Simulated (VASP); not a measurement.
# CdIn (P-6m2) in VASP: notebook, part 7 of 7

VASP 6.6.1. The steps go on from the part before.

### 105 Equation of state, PBEsol, 25.38 Å³/atom

Contents of INCAR:

```
  PREC = Low
  ENCUT = 500
  EDIFF = 1E-6
  ISMEAR = -1
  SIGMA = 0.2
  LREAL = False
  LASPH = True
  NELM = 100
  ALGO = Normal
  ISIF = 2
  LWAVE = False
  LCHARG = False
  GGA = PS
  ADDGRID = False
```

Contents of KPOINTS:

```
regular mesh
0
Gamma
  21 21 10
```

Contents of POSCAR:

```
CdIn
1.0
    3.1712070574      0.0000000000      0.0000000000
   -1.5856035288      2.7463458724      0.0000000000
    0.0000000000      0.0000000000      5.8289986964
In Cd
1 1
Direct
    0.6666666667      0.3333333333      0.0000000000
    0.0000000000      0.0000000000      0.5000000000
```

Potentials or basis: VASP PAW PBE potentials, release 64 (In, Cd).

Started as:

```
$ cat potpaw_PBE.64/In/POTCAR potpaw_PBE.64/Cd/POTCAR > POTCAR
$ mpirun -np 1 vasp_std > vasp.out
```

Run time: 34 s. Hardware: 1 thread of Intel Xeon Platinum 8488C (Sapphire Rapids), shared host; peak memory 0.27 GiB.

These settings aren't checked as converged: the numbers below hold their error.

What came out:

| Quantity | Value |
| --- | --- |
| Free energy | -4.0881 eV |
| Pressure | -2.2 GPa |
| Band gap on the k mesh | none (metal or under the smearing width) |

Caveat: the PAW data sets were made with another functional, which shifts forces and pressure a little.

### 106 Equation of state, PBEsol, 23.90 Å³/atom

INCAR: that of step 105 with these lines changed.

```diff
@@ -1,2 +1,2 @@
-  PREC = Low
+  PREC = Normal
   ENCUT = 500
```

KPOINTS is that of step 105.

Contents of POSCAR:

```
CdIn
1.0
    3.1083942900      0.0000000000      0.0000000000
   -1.5541971450      2.6919484201      0.0000000000
    0.0000000000      0.0000000000      5.7135424890
In Cd
1 1
Direct
    0.6666666667      0.3333333333      0.0000000000
    0.0000000000      0.0000000000      0.5000000000
```

Started as:

```
$ cat potpaw_PBE.64/In/POTCAR potpaw_PBE.64/Cd/POTCAR > POTCAR
$ mpirun -np 1 vasp_std > vasp.out
```

Run time: 34 s. Hardware: 1 thread of Intel Xeon Platinum 8488C (Sapphire Rapids), shared host; peak memory 0.28 GiB.

The run converged, but some of its settings lie outside the range that counts as converged, so its numbers aren't taken as properties of the crystal.

What came out:

| Item | Value |
| --- | --- |
| Free energy | -4.1060 eV |
| Pressure | 0.3 GPa |
| Band gap on the k mesh | none (metal or under the smearing width) |

Caveat: the PAW data sets were made with another functional, which shifts forces and pressure a little.

### 107 Equation of state, PBEsol, 25.38 Å³/atom

INCAR is that of step 106.

KPOINTS is that of step 106.

Contents of POSCAR:

```
CdIn
1.0
    3.1712070574      0.0000000000      0.0000000000
   -1.5856035288      2.7463458724      0.0000000000
    0.0000000000      0.0000000000      5.8289986964
In Cd
1 1
Direct
    0.6666666667      0.3333333333      0.0000000000
    0.0000000000      0.0000000000      0.5000000000
```

Started as:

```
$ cat potpaw_PBE.64/In/POTCAR potpaw_PBE.64/Cd/POTCAR > POTCAR
$ mpirun -np 1 vasp_std > vasp.out
```

Run time: 33 s. Hardware: 1 thread of Intel Xeon Platinum 8488C (Sapphire Rapids), shared host; peak memory 0.29 GiB.

These settings aren't checked as converged: the numbers below hold their error.

Results:

| Item | Value |
| --- | --- |
| Free energy | -4.0883 eV |
| Pressure | -2.1 GPa |
| Band gap on the k mesh | none (metal or under the smearing width) |

Caveat: the PAW data sets were made with another functional, which shifts forces and pressure a little.

### 108 Equation of state, PBEsol, 23.90 Å³/atom

INCAR: that of step 107 with these lines changed.

```diff
@@ -1,2 +1,2 @@
-  PREC = Normal
+  PREC = Accurate
   ENCUT = 500
@@ -5,3 +5,3 @@
   SIGMA = 0.2
-  LREAL = False
+  LREAL = Auto
   LASPH = True
```

KPOINTS is that of step 107.

Contents of POSCAR:

```
CdIn
1.0
    3.1083942900      0.0000000000      0.0000000000
   -1.5541971450      2.6919484201      0.0000000000
    0.0000000000      0.0000000000      5.7135424890
In Cd
1 1
Direct
    0.6666666667      0.3333333333      0.0000000000
    0.0000000000      0.0000000000      0.5000000000
```

Potentials or basis: VASP PAW PBE potentials, release 64 (In, Cd).

Started as:

```
$ cat potpaw_PBE.64/In/POTCAR potpaw_PBE.64/Cd/POTCAR > POTCAR
$ mpirun -np 1 vasp_std > vasp.out
```

Run time: 84 s. Hardware: 1 thread of Intel Xeon Platinum 8488C (Sapphire Rapids), shared host; peak memory 0.23 GiB.

The run converged, but some of its settings lie outside the range that counts as converged, so its numbers aren't taken as properties of the crystal.

Results:

- Free energy: -4.1071 eV
- Pressure: 0.3 GPa
- Band gap on the k mesh: none (metal or under the smearing width)

Caveat: the PAW data sets were made with another functional, which shifts forces and pressure a little.

### 109 Equation of state, PBEsol, 25.38 Å³/atom

INCAR is that of step 108.

KPOINTS is that of step 108.

Contents of POSCAR:

```
CdIn
1.0
    3.1712070574      0.0000000000      0.0000000000
   -1.5856035288      2.7463458724      0.0000000000
    0.0000000000      0.0000000000      5.8289986964
In Cd
1 1
Direct
    0.6666666667      0.3333333333      0.0000000000
    0.0000000000      0.0000000000      0.5000000000
```

Started as:

```
$ cat potpaw_PBE.64/In/POTCAR potpaw_PBE.64/Cd/POTCAR > POTCAR
$ mpirun -np 1 vasp_std > vasp.out
```

Run time: 87 s. Hardware: 1 thread of Intel Xeon Platinum 8488C (Sapphire Rapids), shared host; peak memory 0.23 GiB.

These settings aren't checked as converged: the numbers below hold their error.

Results:

| Item | Value |
| --- | --- |
| Free energy | -4.0894 eV |
| Pressure | -2.1 GPa |
| Band gap on the k mesh | none (metal or under the smearing width) |

Caveat: the PAW data sets were made with another functional, which shifts forces and pressure a little.

### 110 Equation of state, PBEsol, 23.90 Å³/atom

INCAR: that of step 109 with these lines changed.

```diff
@@ -2,6 +2,6 @@
   ENCUT = 500
-  EDIFF = 1E-6
+  EDIFF = 1E-4
   ISMEAR = -1
   SIGMA = 0.2
-  LREAL = Auto
+  LREAL = False
   LASPH = True
```

KPOINTS is that of step 109.

Contents of POSCAR:

```
CdIn
1.0
    3.1083942900      0.0000000000      0.0000000000
   -1.5541971450      2.6919484201      0.0000000000
    0.0000000000      0.0000000000      5.7135424890
In Cd
1 1
Direct
    0.6666666667      0.3333333333      0.0000000000
    0.0000000000      0.0000000000      0.5000000000
```

Started as:

```
$ cat potpaw_PBE.64/In/POTCAR potpaw_PBE.64/Cd/POTCAR > POTCAR
$ mpirun -np 1 vasp_std > vasp.out
```

Run time: 38 s. Hardware: 1 thread of Intel Xeon Platinum 8488C (Sapphire Rapids), shared host; peak memory 0.31 GiB.

These settings aren't checked as converged: the numbers below hold their error.

Results:

```
Free energy            : -4.1059 eV
Pressure               : 0.3 GPa
Band gap on the k mesh : none (metal or under the smearing width)
```

Caveat: the PAW data sets were made with another functional, which shifts forces and pressure a little.

### 111 Equation of state, PBEsol, 25.38 Å³/atom

INCAR is that of step 110.

KPOINTS is that of step 110.

Contents of POSCAR:

```
CdIn
1.0
    3.1712070574      0.0000000000      0.0000000000
   -1.5856035288      2.7463458724      0.0000000000
    0.0000000000      0.0000000000      5.8289986964
In Cd
1 1
Direct
    0.6666666667      0.3333333333      0.0000000000
    0.0000000000      0.0000000000      0.5000000000
```

Potentials or basis: VASP PAW PBE potentials, release 64 (In, Cd).

Started as:

```
$ cat potpaw_PBE.64/In/POTCAR potpaw_PBE.64/Cd/POTCAR > POTCAR
$ mpirun -np 1 vasp_std > vasp.out
```

It took 40 s on 1 thread of Intel Xeon Platinum 8488C (Sapphire Rapids), shared host; peak memory 0.33 GiB.

These settings aren't checked as converged: the numbers below hold their error.

Results:

```yaml
Free_energy: -4.0882 eV
Pressure: -2.1 GPa
Band_gap_on_the_k_mesh: none (metal or under the smearing width)
```

Caveat: the PAW data sets were made with another functional, which shifts forces and pressure a little.

### 112 Equation of state, PBEsol, 23.90 Å³/atom

INCAR: that of step 111 with these lines changed.

```diff
@@ -1,4 +1,4 @@
   PREC = Accurate
-  ENCUT = 500
-  EDIFF = 1E-4
+  ENCUT = 400
+  EDIFF = 1E-6
   ISMEAR = -1
```

Contents of KPOINTS:

```
regular mesh
0
Gamma
  24 24 11
```

Contents of POSCAR:

```
CdIn
1.0
    3.1083942900      0.0000000000      0.0000000000
   -1.5541971450      2.6919484201      0.0000000000
    0.0000000000      0.0000000000      5.7135424890
In Cd
1 1
Direct
    0.6666666667      0.3333333333      0.0000000000
    0.0000000000      0.0000000000      0.5000000000
```

Started as:

```
$ cat potpaw_PBE.64/In/POTCAR potpaw_PBE.64/Cd/POTCAR > POTCAR
$ mpirun -np 1 vasp_std > vasp.out
```

Wall time 46 s (1 thread of Intel Xeon Platinum 8488C (Sapphire Rapids), shared host); peak memory 0.28 GiB.

These settings aren't checked as converged: the numbers below hold their error.

What came out:

| Item | Value |
| --- | --- |
| Free energy | -4.1064 eV |
| Pressure | -0.1 GPa |
| Band gap on the k mesh | none (metal or under the smearing width) |

Caveat: the PAW data sets were made with another functional, which shifts forces and pressure a little.

### 113 Equation of state, PBEsol, 25.38 Å³/atom

INCAR is that of step 112.

KPOINTS is that of step 112.

Contents of POSCAR:

```
CdIn
1.0
    3.1712070574      0.0000000000      0.0000000000
   -1.5856035288      2.7463458724      0.0000000000
    0.0000000000      0.0000000000      5.8289986964
In Cd
1 1
Direct
    0.6666666667      0.3333333333      0.0000000000
    0.0000000000      0.0000000000      0.5000000000
```

Started as:

```
$ cat potpaw_PBE.64/In/POTCAR potpaw_PBE.64/Cd/POTCAR > POTCAR
$ mpirun -np 1 vasp_std > vasp.out
```

It took 45 s on 1 thread of Intel Xeon Platinum 8488C (Sapphire Rapids), shared host; peak memory 0.31 GiB.

The run converged, but some of its settings lie outside the range that counts as converged, so its numbers aren't taken as properties of the crystal.

Results:

```
Free energy            : -4.0884 eV
Pressure               : -2.5 GPa
Band gap on the k mesh : none (metal or under the smearing width)
```

Caveat: the PAW data sets were made with another functional, which shifts forces and pressure a little.

### 114 Equation of state, PBEsol, 23.90 Å³/atom

INCAR: that of step 113 with these lines changed.

```diff
@@ -1,3 +1,3 @@
   PREC = Accurate
-  ENCUT = 400
+  ENCUT = 600
   EDIFF = 1E-6
```

Contents of KPOINTS:

```
regular mesh
0
Gamma
  21 21 10
```

Contents of POSCAR:

```
CdIn
1.0
    3.1083942900      0.0000000000      0.0000000000
   -1.5541971450      2.6919484201      0.0000000000
    0.0000000000      0.0000000000      5.7135424890
In Cd
1 1
Direct
    0.6666666667      0.3333333333      0.0000000000
    0.0000000000      0.0000000000      0.5000000000
```

Potentials or basis: VASP PAW PBE potentials, release 64 (In, Cd).

Started as:

```
$ cat potpaw_PBE.64/In/POTCAR potpaw_PBE.64/Cd/POTCAR > POTCAR
$ mpirun -np 1 vasp_std > vasp.out
```

Wall time 78 s (1 thread of Intel Xeon Platinum 8488C (Sapphire Rapids), shared host); peak memory 0.38 GiB.

The run converged, but some of its settings lie outside the range that counts as converged, so its numbers aren't taken as properties of the crystal.

What came out:

| Item | Value |
| --- | --- |
| Free energy | -4.1059 eV |
| Pressure | 0.3 GPa |
| Band gap on the k mesh | none (metal or under the smearing width) |

Caveat: the PAW data sets were made with another functional, which shifts forces and pressure a little.

### 115 Equation of state, PBEsol, 25.38 Å³/atom

INCAR is that of step 114.

KPOINTS is that of step 114.

Contents of POSCAR:

```
CdIn
1.0
    3.1712070574      0.0000000000      0.0000000000
   -1.5856035288      2.7463458724      0.0000000000
    0.0000000000      0.0000000000      5.8289986964
In Cd
1 1
Direct
    0.6666666667      0.3333333333      0.0000000000
    0.0000000000      0.0000000000      0.5000000000
```

Started as:

```
$ cat potpaw_PBE.64/In/POTCAR potpaw_PBE.64/Cd/POTCAR > POTCAR
$ mpirun -np 1 vasp_std > vasp.out
```

Run time: 79 s. Hardware: 1 thread of Intel Xeon Platinum 8488C (Sapphire Rapids), shared host; peak memory 0.39 GiB.

These settings aren't checked as converged: the numbers below hold their error.

What came out:

```yaml
Free_energy: -4.0882 eV
Pressure: -2.1 GPa
Band_gap_on_the_k_mesh: none (metal or under the smearing width)
```

Caveat: the PAW data sets were made with another functional, which shifts forces and pressure a little.

### 116 Equation of state, PBEsol, 23.90 Å³/atom

INCAR: that of step 115 with these lines changed.

```diff
@@ -1,3 +1,3 @@
   PREC = Accurate
-  ENCUT = 600
+  ENCUT = 500
   EDIFF = 1E-6
```

Contents of KPOINTS:

```
regular mesh
0
Gamma
  24 24 11
```

Contents of POSCAR:

```
CdIn
1.0
    3.1083942900      0.0000000000      0.0000000000
   -1.5541971450      2.6919484201      0.0000000000
    0.0000000000      0.0000000000      5.7135424890
In Cd
1 1
Direct
    0.6666666667      0.3333333333      0.0000000000
    0.0000000000      0.0000000000      0.5000000000
```

Started as:

```
$ cat potpaw_PBE.64/In/POTCAR potpaw_PBE.64/Cd/POTCAR > POTCAR
$ mpirun -np 1 vasp_std > vasp.out
```

Run time: 54 s. Hardware: 1 thread of Intel Xeon Platinum 8488C (Sapphire Rapids), shared host; peak memory 0.36 GiB.

These settings aren't checked as converged: the numbers below hold their error.

Results:

```yaml
Free_energy: -4.1064 eV
Pressure: 0.3 GPa
Band_gap_on_the_k_mesh: none (metal or under the smearing width)
```

Caveat: the PAW data sets were made with another functional, which shifts forces and pressure a little.

### 117 Equation of state, PBEsol, 25.38 Å³/atom

INCAR is that of step 116.

KPOINTS is that of step 116.

Contents of POSCAR:

```
CdIn
1.0
    3.1712070574      0.0000000000      0.0000000000
   -1.5856035288      2.7463458724      0.0000000000
    0.0000000000      0.0000000000      5.8289986964
In Cd
1 1
Direct
    0.6666666667      0.3333333333      0.0000000000
    0.0000000000      0.0000000000      0.5000000000
```

Potentials or basis: VASP PAW PBE potentials, release 64 (In, Cd).

Started as:

```
$ cat potpaw_PBE.64/In/POTCAR potpaw_PBE.64/Cd/POTCAR > POTCAR
$ mpirun -np 1 vasp_std > vasp.out
```

Run time: 56 s. Hardware: 1 thread of Intel Xeon Platinum 8488C (Sapphire Rapids), shared host; peak memory 0.37 GiB.

The run converged, but some of its settings lie outside the range that counts as converged, so its numbers aren't taken as properties of the crystal.

Results:

- Free energy: -4.0886 eV
- Pressure: -2.1 GPa
- Band gap on the k mesh: none (metal or under the smearing width)

Caveat: the PAW data sets were made with another functional, which shifts forces and pressure a little.
